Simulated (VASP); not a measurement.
# SrHg2N2 (P-3m1) in VASP: single point with PBE

Aim: the single point of SrHg2N2 with PBE.

Program: VASP 6.6.1. These are calculated values, not measurements. Logs are shortened: lines on timing, memory, paths and dates and some standing lists are left out, and cuts for length are marked.

**1. The crystal as given**

The structure is trigonal, space group P-3m1 (No. 164). The conventional cell has a = 3.871 Å, b = 3.871 Å, c = 6.888 Å, α = 90.00°, β = 90.00°, γ = 120.00°. Around Hg (site symmetry 3m) lie 3 N at 2.38 Å. Sr (site symmetry -3m) is surrounded by 6 N at 2.72 Å. Around N (site symmetry 3m) lie 3 Hg at 2.38 Å and 3 Sr at 2.72 Å.

The cell comes from a database or a generator and needn't be the stable form of this composition.

**2. Single point, PBE**

INCAR

```
SYSTEM = SrHg2N2
PREC = Accurate
ENCUT = 520
EDIFF = 1E-6
ISMEAR = -1
SIGMA = 0.05
LREAL = .FALSE.
LASPH = .TRUE.
NELM = 80
ALGO = Normal
ISIF = 2
LWAVE = .FALSE.
LCHARG = .TRUE.
GGA = PE
LELF = .TRUE.
LVHAR = .TRUE.
NBANDS = 30
```

KPOINTS

```
regular mesh
0
G
  7 7 4
  0 0 0
```

POSCAR

```
SrHg2N2
1.0
    3.8708034899      0.0000000000      0.0000000000
   -1.9354017449      3.3522141553      0.0000000000
    0.0000000000      0.0000000000      6.8883027257
Hg Sr N
2 1 2
Direct
    0.6666666667      0.3333333333      0.3459131401
    0.3333333333      0.6666666667      0.6540868599
    0.0000000000      0.0000000000      0.0000000000
    0.3333333333      0.6666666667      0.2262983192
    0.6666666667      0.3333333333      0.7737016808
```

Potentials or basis: VASP PAW PBE potentials, release 64 (Hg, Sr_sv, N).

Launch:

```
> cat potpaw_PBE.64/Hg/POTCAR potpaw_PBE.64/Sr_sv/POTCAR potpaw_PBE.64/N/POTCAR > POTCAR
> mpirun -np 1 vasp_std > vasp.out
```

OUTCAR:

```text
SYSTEM = SrHg2N2
   PREC = Accurate
   ENCUT = 520
   EDIFF = 1E-6
   ISMEAR = -1
   LREAL = .FALSE.
   LASPH = .TRUE.
   NELM = 80
   ISIF = 2
   GGA = PE

 ion  position               nearest neighbor table
   1  0.667  0.333  0.346-   4 2.38   4 2.38   4 2.38   2 3.08   2 3.08   2 3.08   3 3.27   3 3.27
                             3 3.27
   2  0.333  0.667  0.654-   5 2.38   5 2.38   5 2.38   1 3.08   1 3.08   1 3.08   3 3.27   3 3.27
                             3 3.27
   3  0.000  0.000  0.000-   4 2.72   5 2.72   4 2.72   5 2.72   5 2.72   4 2.72   1 3.27   2 3.27
                             2 3.27   1 3.27   2 3.27   1 3.27
   4  0.333  0.667  0.226-   1 2.38   1 2.38   1 2.38   3 2.72   3 2.72   3 2.72
   5  0.667  0.333  0.774-   2 2.38   2 2.38   2 2.38   3 2.72   3 2.72   3 2.72

  LATTYP: Found a hexagonal cell.
 ALAT       =     3.8708034899
 C/A-ratio  =     1.7795537138

  Lattice vectors:

 A1 = (   3.8708034899,   0.0000000000,   0.0000000000)
 A2 = (  -1.9354017449,   3.3522141553,   0.0000000000)
 A3 = (   0.0000000000,   0.0000000000,   6.8883027257)

Analysis of symmetry for initial positions (statically):
=====================================================================
 Subroutine PRICEL returns:
 Original cell was already a primitive cell.

 Routine SETGRP: Setting up the symmetry group for a
 hexagonal supercell.

 Subroutine GETGRP returns: Found 12 space group operations
 (whereof 12 operations were pure point group operations)
 out of a pool of 24 trial point group operations.

The static configuration has the point symmetry D_3d.

Analysis of symmetry for dynamics (positions and initial velocities):
=====================================================================
 Subroutine PRICEL returns:
 Original cell was already a primitive cell.

 Routine SETGRP: Setting up the symmetry group for a
 hexagonal supercell.

 Subroutine GETGRP returns: Found 12 space group operations
 (whereof 12 operations were pure point group operations)
 out of a pool of 24 trial point group operations.

The dynamic configuration has the point symmetry D_3d.

 Subroutine INISYM returns: Found 12 space group operations
 (whereof 12 operations are pure point group operations),
 and found     1 'primitive' translations

----------------------------------------------------------------------------------------

                                     Primitive cell

  volume of cell :      89.3810

  direct lattice vectors                    reciprocal lattice vectors
     3.870803490  0.000000000  0.000000000     0.258344295  0.149155148  0.000000000
    -1.935401745  3.352214155  0.000000000     0.000000000  0.298310297  0.000000000
     0.000000000  0.000000000  6.888302726     0.000000000  0.000000000  0.145173643

  length of vectors
     3.870803490  3.870803490  6.888302726     0.298310297  0.298310297  0.145173643

  position of ions in fractional coordinates (direct lattice)
     0.666666667  0.333333333  0.345913140
     0.333333333  0.666666667  0.654086860
     0.000000000  0.000000000  0.000000000
     0.333333333  0.666666667  0.226298319
     0.666666667  0.333333333  0.773701681

  ion indices of the primitive-cell ions
   primitive index   ion index
                 1           1
                 2           2
                 3           3
                 4           4
                 5           5

----------------------------------------------------------------------------------------

 KPOINTS: regular mesh

Automatic generation of k-mesh.
 Grid dimensions read from file:
 generate k-points for:    7    7    4

 Generating k-lattice:

  Cartesian coordinates                     Fractional coordinates (reciprocal lattice)
     0.036906328  0.021307878  0.000000000     0.142857143  0.000000000  0.000000000
     0.000000000  0.042615757  0.000000000     0.000000000  0.142857143  0.000000000
     0.000000000  0.000000000  0.036293411     0.000000000  0.000000000  0.250000000

  Length of vectors
     0.042615757  0.042615757  0.036293411

  Shift w.r.t. Gamma in fractional coordinates (k-lattice)
     0.000000000  0.000000000  0.000000000

 Subroutine IBZKPT returns following result:
 ===========================================

 Found     28 irreducible k-points:

 Following reciprocal coordinates:
            Coordinates               Weight
  0.000000  0.000000  0.000000      1.000000
  0.142857 -0.000000  0.000000      6.000000
  0.285714 -0.000000  0.000000      6.000000
  0.428571 -0.000000  0.000000      6.000000
  0.142857  0.142857  0.000000      6.000000
  0.285714  0.142857  0.000000     12.000000
[... 16 lines left out ...]
  0.285714 -0.000000  0.500000      6.000000
  0.428571 -0.000000  0.500000      6.000000
 [... further k-points ...]
   k-points           NKPTS =     28   k-points in BZ     NKDIM =     28   number of bands    NBANDS=     30
   number of dos      NEDOS =    301   number of ions     NIONS =      5
   total plane-waves  NPLWV =  48600
   dimension x,y,z NGX =    30 NGY =   30 NGZ =   54
   dimension x,y,z NGXF=    60 NGYF=   60 NGZF=  108
   ions per type =               2   1   2
   NGX,Y,Z   is equivalent  to a cutoff of  12.88, 12.88, 13.03 a.u.
   NGXF,Y,Z  is equivalent  to a cutoff of  25.77, 25.77, 26.07 a.u.
 SYSTEM =  SrHg2N2
   PREC   = accura    normal or accurate (medium, high low for compatibility)
   ISTART =      0    job   : 0-new  1-cont  2-samecut
   ICHARG =      2    charge: 1-file 2-atom 10-const
   ISPIN  =      1    spin polarized calculation?
   LNONCOLLINEAR =      F non collinear calculations
   LSORBIT =      F    spin-orbit coupling
   LASPH  =      T    aspherical Exc in radial PAW
   ENCUT  =  520.0 eV  38.22 Ry    6.18 a.u.   7.20  7.20 12.81*2*pi/ulx,y,z
   NELM   =     80;   NELMIN=  2; NELMDL= -5     # of ELM steps
   EDIFF  = 0.1E-05   stopping-criterion for ELM
   LREAL  =      F    real-space projection
   EDIFFG = 0.1E-04   stopping-criterion for IOM
   NSW    =      0    number of steps for IOM
   IBRION =     -1    ionic relax: 0-MD 1-quasi-New 2-CG
   NFREE  =      0    steps in history (QN), initial steepest desc. (CG)
   ISIF   =      2    stress and relaxation
   ISYM   =      2    0-nonsym 1-usesym 2-fastsym
   POTIM  = 0.5000    time-step for ionic-motion
   TEBEG  =    0.0;   TEEND  =   0.0 temperature during run
   PSTRESS=    0.0 pullay stress
   NELECT =      44.0000    total number of electrons
   NUPDOWN=      -1.0000    fix difference up-down
   EMIN   =  10.00;   EMAX   =-10.00  energy-range for DOS
   EFERMI =   0.00;   METHOD = LEGACY
   ISMEAR =    -1;   SIGMA  =   0.05  broadening in eV -4-tet -1-fermi 0-gaus
   EFERMI_NEDOS =   21; number of points for ismear=-14 and -15
   IALGO  =     38    algorithm
   IMIX   =      4    mixing-type and parameters
     AMIX     =   0.40;   BMIX     =  1.00
     AMIX_MAG =   1.60;   BMIX_MAG =  1.00
  volume/ion in A,a.u.               =      17.88       120.63
  Fermi-wavevector in a.u.,A,eV,Ry     =   1.292639  2.442734 22.734197  1.670916
  Thomas-Fermi vector in A             =   2.424335
   LORBIT       =      0    0 simple, 1 ext, 2 COOP (PROOUT), +10 PAW based schemes
   GGA     = PE    functional components
   LHFCALC =     F    Hartree Fock is set to
   AEXX    =    0.0000 exact exchange contribution
   IVDW    =     0    specifies the selected vdW correction
   LEPSILON=     F    determine dielectric tensor
   LRPA    =     F    only Hartree local field effects (RPA)
 non-spin polarized calculation
  energy-cutoff  :      520.00
  volume of cell :       89.38
 maximum number of plane-waves:      2420
 NGX is ok and might be reduce to    30
   NGX = 15   NGY = 15   NGZ = 25

 number of electron      43.9999993 magnetization

 Free energy of the ion-electron system (eV)
  ---------------------------------------------------
  ext. energy  EPLUGINS =         0.00000000
  ---------------------------------------------------
  free energy    TOTEN  =       -16.61504859 eV

  energy without entropy =      -16.61102819  energy(sigma->0) =      -16.61303839

 E-fermi :   2.8623     XC(G=0): -10.6421

 val. band max:        2.8559271606   @ k =   0.0000   0.0000   0.5000
 cond. band min:       2.8830475661   @ k =   0.0000   0.0000   0.0000
 fundamental gap:      0.0271204054
 Fermi energy:         2.8622968211

 k-point     1 :       0.0000    0.0000    0.0000
  band No.  band energies     occupation
      1     -31.2284      2.00000
      2     -13.6942      2.00000
      3     -13.1162      2.00000
      4     -13.1162      2.00000
      5     -10.5566      2.00000
      6      -9.7124      2.00000
[... 22 lines left out ...]
     29       9.5601      0.00000
     30       9.5601      0.00000

 k-point     2 :       0.1429   -0.0000    0.0000
  band No.  band energies     occupation
      1     -31.2206      2.00000
      2     -13.6404      2.00000
      3     -13.2663      2.00000
      4     -13.1381      2.00000
      5     -10.3817      2.00000
      6      -9.7578      2.00000
[... 22 lines left out ...]
     29       9.3373      0.00000
     30       9.5518      0.00000

 k-point     3 :       0.2857   -0.0000    0.0000
  band No.  band energies     occupation
      1     -31.2031      2.00000
      2     -13.5821      2.00000
      3     -13.4884      2.00000
      4     -13.1867      2.00000
      5     -10.0730      2.00000
      6      -9.8259      2.00000
[... 22 lines left out ...]
     29       9.1509      0.00000
     30       9.8725      0.00000

 k-point     4 :       0.4286   -0.0000    0.0000
  band No.  band energies     occupation
      1     -31.1890      2.00000
      2     -13.7725      2.00000
      3     -13.3916      2.00000
      4     -13.2251      2.00000
      5     -10.0563      2.00000
      6      -9.6878      2.00000
[... 616 lines left out ...]
     29       9.5313      0.00000
     30      10.1049      0.00000

 k-point    23 :       0.2857   -0.0000    0.5000
  band No.  band energies     occupation
      1     -31.2031      2.00000
      2     -13.5798      2.00000
      3     -13.4920      2.00000
      4     -13.1869      2.00000
      5     -10.0406      2.00000
      6      -9.8489      2.00000
[... 22 lines left out ...]
     29      10.0818      0.00000
     30      10.4777      0.00000

 k-point    24 :       0.4286   -0.0000    0.5000
  band No.  band energies     occupation
      1     -31.1890      2.00000
      2     -13.7671      2.00000
      3     -13.3926      2.00000
      4     -13.2252      2.00000
      5     -10.0996      2.00000
      6      -9.6477      2.00000
[... 22 lines left out ...]
     29      10.1315      0.00000
     30      10.7567      0.00000

 [... further k-points ...]
[... 5 lines left out ...]
  --------------------------------------------------------------------------------------
  -------------------------------------------------------------------------------------
  Total        0.4121125      0.4121125      0.2634095      0.0000000      0.0000000      0.0000000
  in kB        7.3872246      7.3872246      4.7216839      0.0000000      0.0000000      0.0000000
  external PRESSURE =       6.4987110 kB  Pullay stress =       0.0000000 kB

 VOLUME and BASIS-vectors are now :
 -----------------------------------------------------------------------------
  energy-cutoff  :      520.00
  volume of cell :       89.38
      direct lattice vectors                 reciprocal lattice vectors
     3.870803490  0.000000000  0.000000000     0.258344295  0.149155148  0.000000000
    -1.935401745  3.352214155  0.000000000     0.000000000  0.298310297  0.000000000
     0.000000000  0.000000000  6.888302726     0.000000000  0.000000000  0.145173643

 POSITION                                       TOTAL-FORCE (eV/Angst)
 -----------------------------------------------------------------------------------
      1.93540      1.11740      2.38275         0.000000      0.000000      0.017785
     -0.00000      2.23481      4.50555        -0.000000      0.000000     -0.017785
      0.00000      0.00000      0.00000         0.000000      0.000000      0.000000
     -0.00000      2.23481      1.55881        -0.000000      0.000000     -0.019755
      1.93540      1.11740      5.32949        -0.000000      0.000000      0.019755
 -----------------------------------------------------------------------------------
    total drift:                               -0.000000      0.000000      0.000000

  FREE ENERGIE OF THE ION-ELECTRON SYSTEM (eV)
  ---------------------------------------------------
  free  energy   TOTEN  =       -16.6150485853 eV

  energy  without entropy=      -16.6110281887  energy(sigma->0) =      -16.61303839
```

Wall time 57 s (1 thread of Intel Xeon Platinum 8488C (Sapphire Rapids), shared host); peak memory 0.25 GiB.

What came out:

```
Free energy            : -16.6150 eV
Pressure               : 0.6 GPa
Largest force          : 0.020 eV/Å
Band gap on the k mesh : none (metal or under the smearing width)
```

Forces in eV/Å, atoms in the order of the input:
```
Hg   0.000  0.000  0.018
Hg   0.000  0.000 -0.018
Sr   0.000  0.000  0.000
N    0.000  0.000 -0.020
N    0.000  0.000  0.020
```

Levels at points of the mesh, in eV from the Fermi level:
| k point | band 18 | band 19 | band 20 | band 21 | band 22 | band 23 | band 24 | band 25 | band 26 | band 27 |
| --- | --- | --- | --- | --- | --- | --- | --- | --- | --- | --- |
| (0.00, 0.00, 0.00) | -1.06 | -0.87 | -0.65 | -0.65 | 0.02 | 0.02 | 1.32 | 3.92 | 4.80 | 5.07 |
| (0.00, 0.00, 0.50) | -1.43 | -0.61 | -0.61 | -0.07 | -0.07 | -0.01 | 0.90 | 4.14 | 4.46 | 5.24 |

Spin-orbit coupling is left out, which matters for the levels of Hg.
